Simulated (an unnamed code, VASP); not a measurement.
**H in two plane-wave programs**

One calculation is typed for both programs; each brings its own data sets. How far apart do they land? Of the first pair: The cell is taken from a series of runs on this material, whose earlier steps may have relaxed, scaled, displaced or heated it; both programs get it as it stands.

Program: the unnamed code. Level of theory: plane waves, with VASP 6.6.1 beside it; PBEsol. Results are calculated unless marked as measured.

## 1. Set-up

The structure is cubic, space group Fm-3m (No. 225). The conventional cell has a = 6.177 Å, b = 6.177 Å, c = 6.177 Å, α = 90.00°, β = 90.00°, γ = 90.00°. Nearest to H lie 12 H at 4.37 Å.

Coordinates:

```cif
data_structure
_symmetry_space_group_name_H-M 'Fm-3m'
_symmetry_Int_Tables_number 225
_cell_length_a 6.1769
_cell_length_b 6.1769
_cell_length_c 6.1769
_cell_angle_alpha 90.000
_cell_angle_beta 90.000
_cell_angle_gamma 90.000
_cell_volume 235.67
loop_
_atom_site_label
_atom_site_type_symbol
_atom_site_symmetry_multiplicity
_atom_site_Wyckoff_symbol
_atom_site_fract_x
_atom_site_fract_y
_atom_site_fract_z
_atom_site_occupancy
H1 H 4 a 0.00000 0.00000 0.00000 1
```

## 2. The unnamed code: relaxation of cell and atoms, PBEsol, pair 1

The unnamed code runs on its default PAW (the set named soft_2) files.

The relaxed volume is the usual yardstick between codes: in a stiff, nearly cubic crystal its relative difference is about their pressure difference at one cell divided by the bulk modulus.

Input file input.yaml:

```yaml
crystal:
  lattice:
    - [0.0, 3.0884429763, 3.0884429763]
    - [3.0884429763, 0.0, 3.0884429763]
    - [3.0884429763, 3.0884429763, 0.0]
  atoms:
    - { symbol: H, position: [0.0, 0.0, 0.0], spin: 1.07 }
kpoints:
  mp_grid: { grid: [6, 6, 6] }
hamiltonian:
  xc: pbesol
scf:
  occupations: { method: gaussian, width: 0.02 }
output:
  forces: true
  stress: true
  eigenvalues: true
  populations: true
magnetization:
  spin_polarized: true
relax:
  adjacent_minimum: "off"
  f_tol: 0.005
  max_steps: 80
  cell: { stress_tol: 0.05 }
```

Run with:

```
$ dft run input.yaml --threads 4 --pin off --max-ram 7168MiB --backend cpu --events-out ev --progress --plain --runs-dir out
```

Numbers of over 12 decimals in the logs are rounded to 6 here.

The log of the run:

```text
Engine: dft, x86_64-unknown-linux-gnu
Pseudopotentials: kind: paw
Pseudopotential: H, paw, valence charge 1, recommended cutoff 420 eV (normal), H.paw
Functional definition: PBEsol
  exchange = pbesol_x
  correlation = pbesol_c
Crystal: 1 atoms, lattice volume = 58.918 Å³
Basis set: ecut = 420 eV, 1139 PW (Γ), exchange–correlation on 60×60×60 points (8 copies of the dense FFT grid, shifted against one another)
Bands: 6, of which v1, the nominal top of the filled ones, is band 1 counted from 1 (0 counted from 0)
Symmetry: 48 space group operations
Space group: Fm-3m (ITA 225), of the structure as read, at distance tolerance 3.9e-5 Å
Magnetic group: BNS 225.116 (UNI 1618), of the structure as read, at distance tolerance 3.9e-5 Å
k-points: 16 of 216
Non-local potential: H, projectors of the file, l = 0: 2, l = 1: 1
PAW form: soft (Blöchl's): semilocal exchange-correlation on the pseudo side does not see the compensation charge
PAW one-centre angular grid: H, 110 points (default); XC on 64 Gauss nodes
Initial density: superposition of atomic densities (chi_scale 0.1, normalization cell)
Starting moments: Σ|m| = 1.07 μB on 1 of 1 site
Initial wavefunctions: pseudopotential atomic-orbital guess
Functional: x = pbesol(κ = 0.804, μ = 0.123457), c = pbesol(β = 0.046)
iter 1 solved again at ethr=9.42e-4 eV; its pass at ethr=3.10e-3 eV (dr2=9.42e-3 eV) is discarded
SCF iter   1: F=—  HF=-13.276053 eV  |F-HF|=—  |Δ(HF+E_count)|=         —  Δρ=5.54e-3 (↑5.54e-3 ↓1.54e-3)  dr2=9.53e-3  dr2_m=6.68e-3  M=1.000 μB ∫|m|=1.000 μB  β_m=1.00  ethr=9.42e-4  ⟨swp⟩=1.0  Hψ=1938  notcnv=0
preconditioner: auto → none  [insulator: Δε(μ)=3.284 eV  Ē_g=11.979 eV  σ=0.020 eV  W_gap=1.00  n_scr=0 (ndim 8)  ℏωp=4.8 eV  f_vac=0.067  D(μ)=0.00/eV (n_scr^D=0)  ε∞_Penn≈1.2]
SCF iter   2: F=—  HF=-13.294866 eV  |F-HF|=—  |Δ(HF+E_count)|=   1.88e-2  Δρ=3.08e-3 (↑3.08e-3 ↓2.24e-4)  dr2=5.37e-3  dr2_m=1.27e-3  M=1.000 μB ∫|m|=1.000 μB  β_m=1.00  ethr=9.42e-4  ⟨swp⟩=2.2  Hψ=492  notcnv=0  defer=8
SCF iter   3: F=—  HF=-13.296381 eV  |F-HF|=—  |Δ(HF+E_count)|=   1.51e-3  Δρ=4.86e-4 (↑4.86e-4 ↓5.02e-18)  dr2=1.13e-4  dr2_m=3.19e-5  M=1.000 μB ∫|m|=1.000 μB  β_m=0.30  ethr=5.37e-4  ⟨swp⟩=2.6  Hψ=447  notcnv=0  defer=10
SCF iter   4: F=—  HF=-13.296712 eV  |F-HF|=—  |Δ(HF+E_count)|=   3.31e-4  Δρ=4.41e-5 (↑4.41e-5 ↓2.08e-5)  dr2=4.22e-7  dr2_m=4.20e-7  M=1.000 μB ∫|m|=1.000 μB  β_m=1.00  ethr=1.13e-5  ⟨swp⟩=2.2  Hψ=382  notcnv=0  defer=16
SCF iter   5: F=—  HF=-13.297358 eV  |F-HF|=—  |Δ(HF+E_count)|=   6.46e-4  Δρ=3.72e-5 (↑3.72e-5 ↓2.08e-5)  dr2=1.06e-6  dr2_m=4.59e-8  M=1.000 μB ∫|m|=1.000 μB  β_m=1.00  ethr=4.22e-8  ⟨swp⟩=2.6  Hψ=428  notcnv=0  defer=16
SCF iter   6: F=—  HF=-13.297709 eV  |F-HF|=—  |Δ(HF+E_count)|=   3.51e-4  Δρ=1.18e-5 (↑1.18e-5 ↓2.68e-7)  dr2=6.25e-8  dr2_m=1.95e-8  M=1.000 μB ∫|m|=1.000 μB  β_m=0.30  ethr=1.00e-8  ⟨swp⟩=3.6  Hψ=1353  notcnv=0
Mixer restart at iter 6: flushing history
spin-set hold released at iteration 6 (site moments contracting): the magnetisation degrees of freedom join the quasi-Newton model from the next iteration; the mixer history was flushed
SCF iter   7: F=—  HF=-13.297912 eV  |F-HF|=—  |Δ(HF+E_count)|=   2.03e-4  Δρ=9.87e-6 (↑9.87e-6 ↓1.87e-7)  dr2=3.78e-8  dr2_m=1.35e-8  M=1.000 μB ∫|m|=1.000 μB  β_m=0.65  ethr=6.25e-9  ⟨swp⟩=2.2  Hψ=883  notcnv=0
SCF iter   8: F=—  HF=-13.298573 eV  |F-HF|=—  |Δ(HF+E_count)|=   6.61e-4  Δρ=2.87e-6 (↑2.87e-6 ↓1.07e-9)  dr2=1.82e-9  dr2_m=1.11e-9  M=1.000 μB ∫|m|=1.000 μB  β_m=0.82  ethr=3.78e-9  ⟨swp⟩=6.2  Hψ=2261  notcnv=0
SCF iter   9: F=-13.298578 eV  HF=-13.298576 eV  |F-HF|=2.10e-6  |Δ(HF+E_count)|=   2.48e-6  Δρ=4.24e-7 (↑4.24e-7 ↓3.38e-10)  dr2=2.36e-11  dr2_m=2.42e-11  M=1.000 μB ∫|m|=1.000 μB  ethr=1.82e-10  ⟨swp⟩=6.8  Hψ=2129  notcnv=0
SCF 1 converged in 9 iterations: F = -13.298578 eV  dr2 = 2.36e-11
  greatest PAW one-centre occupation: 0.446 electrons in one spin orbital (limit 2), on the H atom at site 0 (counted from 0), in its partial waves of l = 0
relax step   1: F+E_penalty+E_count = -13.29857775 eV  Δ(F+E_penalty+E_count) = +0.000e0 eV  max|allowed force component| = 0.000e0 eV/Å  Δτ_max = 0.0000 Å  P = +0.017 GPa  Ω = 58.918 Å³  (9 SCF iters, dr2 threshold 1.00e-7 eV, accepted)
Initial density: handed on by an earlier stage of this run
Starting moments: Σ|m| = 1.07 μB on 1 of 1 site; this step starts from the density that it was given
Initial wavefunctions: pseudopotential atomic-orbital guess (no wavefunctions were taken with the density)
iter 1 solved again at ethr=3.00e-8 eV; its pass at ethr=3.10e-3 eV (dr2=3.00e-7 eV) is discarded
SCF iter   1: F=—  HF=-13.298576 eV  |F-HF|=—  |Δ(HF+E_count)|=         —  Δρ=3.94e-7 (↑3.94e-7 ↓3.38e-10)  dr2=2.02e-11  dr2_m=2.10e-11  M=1.000 μB ∫|m|=1.000 μB  β_m=0.30  ethr=3.00e-8  ⟨swp⟩=3.5  Hψ=2613  notcnv=0
eigensolver tolerance schedule: the retry pair's looser diagonalisation over-reported the residual by 14817.06 of it (diagonalisation noise at 0.17 of the residual, at the tolerance the schedule requests for it); recorded, not acted on — ethr = c·dr2/N_el stays at c = 1.0e-1
preconditioner: auto → none  [insulator: Δε(μ)=7.379 eV  Ē_g=15.433 eV  σ=0.020 eV  W_gap=1.00  n_scr=0 (ndim 8)  ℏωp=4.8 eV  f_vac=0.173  D(μ)=0.00/eV (n_scr^D=0)  ε∞_Penn≈1.1]
SCF iter   2: F=—  HF=-13.298576 eV  |F-HF|=—  |Δ(HF+E_count)|=   4.47e-7  Δρ=3.22e-7 (↑3.22e-7 ↓2.36e-10)  dr2=1.36e-11  dr2_m=1.40e-11  M=1.000 μB ∫|m|=1.000 μB  β_m=0.65  ethr=2.02e-12  ⟨swp⟩=3.7  Hψ=556  notcnv=0
SCF iter   3: F=-13.298578 eV  HF=-13.298575 eV  |F-HF|=2.27e-6  |Δ(HF+E_count)|=   6.18e-7  Δρ=1.28e-7 (↑1.28e-7 ↓6.31e-11)  dr2=2.53e-12  dr2_m=2.22e-12  M=1.000 μB ∫|m|=1.000 μB  ethr=1.00e-12  ⟨swp⟩=4.5  Hψ=2079  notcnv=0
spin ↓ holds no electrons, and the run's convergence does not pin that spin's levels, which the band table publishes (output.eigenvalues, Limitations); what a second solve found of them stands under bands.shift_under_output_density in the report
SCF 2 converged in 3 iterations: F = -13.298578 eV  dr2 = 2.53e-12
relax step   2: F+E_penalty+E_count = -13.29857775 eV  Δ(F+E_penalty+E_count) = -1.656e-11 eV  max|allowed force component| = 0.000e0 eV/Å  Δτ_max = 0.0000 Å  P = +0.017 GPa  Ω = 58.918 Å³  stress off target by 1.73e-2 GPa  SCF on the basis re-selected at this cell (its energy is not comparable with the rows above)  (3 SCF iters)
basis re-selected at this cell: Δ(F+E_penalty+E_count) = -1.656e-11 eV, ΔP = +0.000 GPa vs the last step (what re-selecting the basis moved, of the pressure what is left beyond the Pulay correction that the steps carried, after the strain that the cell walked since its last selection, with what the two solves' SCF thresholds leave and, on support functions, any second-order correction that the steps lacked; it is no  [...]
SCF converged after 3 iterations
Magnetization: 1.0000 μB (1.0000 up, 0.0000 down)
Absolute magnetization: 1.0000 μB (∫|ρ↑−ρ↓|, with the PAW one-centre terms)
Spin contamination: 0.0000 ħ² per cell (⟨S²⟩ above its minimum at these occupations)
Per-site moments (μB) at R_I (Å): [(0.973327, 1.801684)]
Free energy (F): -13.298578 eV
Harris-Foulkes:  -13.298575 eV  (|F-HF|=2.27e-6)
Internal energy: -13.298578 eV  (E = F + TS)
E sigma→0 (E₀):  -13.298578 eV
Fermi energy:    -3.080547 eV
--- Per-component energies (eV) ---
  E_band       = -6.917381
  E_kinetic    = 11.629720
  E_local      = -16.201344  (includes V_loc(G=0)·N_el)
  E_nonlocal   = 1.207339
  E_hartree    = 3.378659
  E_xc         = -7.566990
  E_vxc        = -9.798613  (∫ρ·V_xc dr)
  E_paw        = -0.400926  (= ΣΔE_a)
  E_vpaw       = -0.510915  (= ΣTr[D̂ρ^β])
  E_aug_tail   = -0.000888  (compensation charges beyond the density's cutoff)
  E_ewald      = -5.344148
  E_smearing   = -0.000000  (= −TS)
  E_closure    = -0.000000  (closes the sum)
  Σ components = -13.298578   (vs F -13.298578, Δ=0.00e0)
--- Forces (eV/Å), atoms counted from 1 ---
  atom   1  H     -0.00000000    -0.00000000    -0.00000000
  max |Σ_I F_I| component: 2.67e-32 eV/Å
--- Stress (GPa, compression-positive) ---
        0.017285      -0.000000      -0.000000
       -0.000000       0.017285       0.000000
       -0.000000       0.000000       0.017285
  P = ⅓ Tr σ = 0.0173 GPa (0.173 kbar)
--- Band table (eV; the first three rows and the last of 32) ---
  k-point 0 ↑: bands = ["-7.3534", "1.3666", "7.4144", "7.4144", "7.4144", "9.4824"]
  k-point 1 ↑: bands = ["-7.2502", "1.1897", "6.0139", "7.0438", "7.0438", "9.5586"]
  k-point 2 ↑: bands = ["-7.0263", "0.8154", "4.4470", "6.6708", "6.6708", "9.1989"]
  k-point 15 ↓: bands = ["9.1925", "10.8633", "12.1315", "14.3378", "17.2353", "20.3269"]
--- Relaxed structure (1 steps of the walk, 1 accepted, 1 SCFs on fresh bases) ---
  F+E_penalty+E_count = -13.29857775 eV   max|allowed force component| = 0.000e0 eV/Å   (the final SCF, on the basis selected at the relaxed cell)
  cell:  # Å, volume = 58.9181 Å³
    - [0.0, 3.0884429763, 3.0884429763]
    - [3.0884429763, 0.0, 3.0884429763]
    - [3.0884429763, 3.0884429763, 0.0]
  atoms:
    - { symbol: H, position: [0.0, 0.0, 0.0] }
--- Löwdin populations: 1 site ---
  site symbol       q [e]    m [muB]
     0      H      0.9984     0.9984
  spilling = 0.001551 (of n_electrons = 1.000000)
```

Elapsed: 3.5 s, on 4 threads of AMD EPYC 7R43 (Zen 3), shared host.

In the SCF lines HF is the Harris–Foulkes energy and dr2 the Hartree energy of the density residual, in eV; the loop may stop once dr2 is under the threshold and the program's other checks hold. Hψ counts applications of the Hamiltonian.

(Part 1 of 2 ends here.)

[Lines on the potential files, build, host, timing and source positions are cut from VASP's logs without a mark.]

[Logs are printed without paths, hosts, clocks, repeated set-up lines and the standing remarks that a program may print on its own settings, such as how far it seeks lower states.]

[Hosts, paths, dates, database ids (printed as entryN), source tags and the programs' standing remarks are cut or masked in the printed files.]

[VASP runs that did not converge can be left out without a line of their own.]
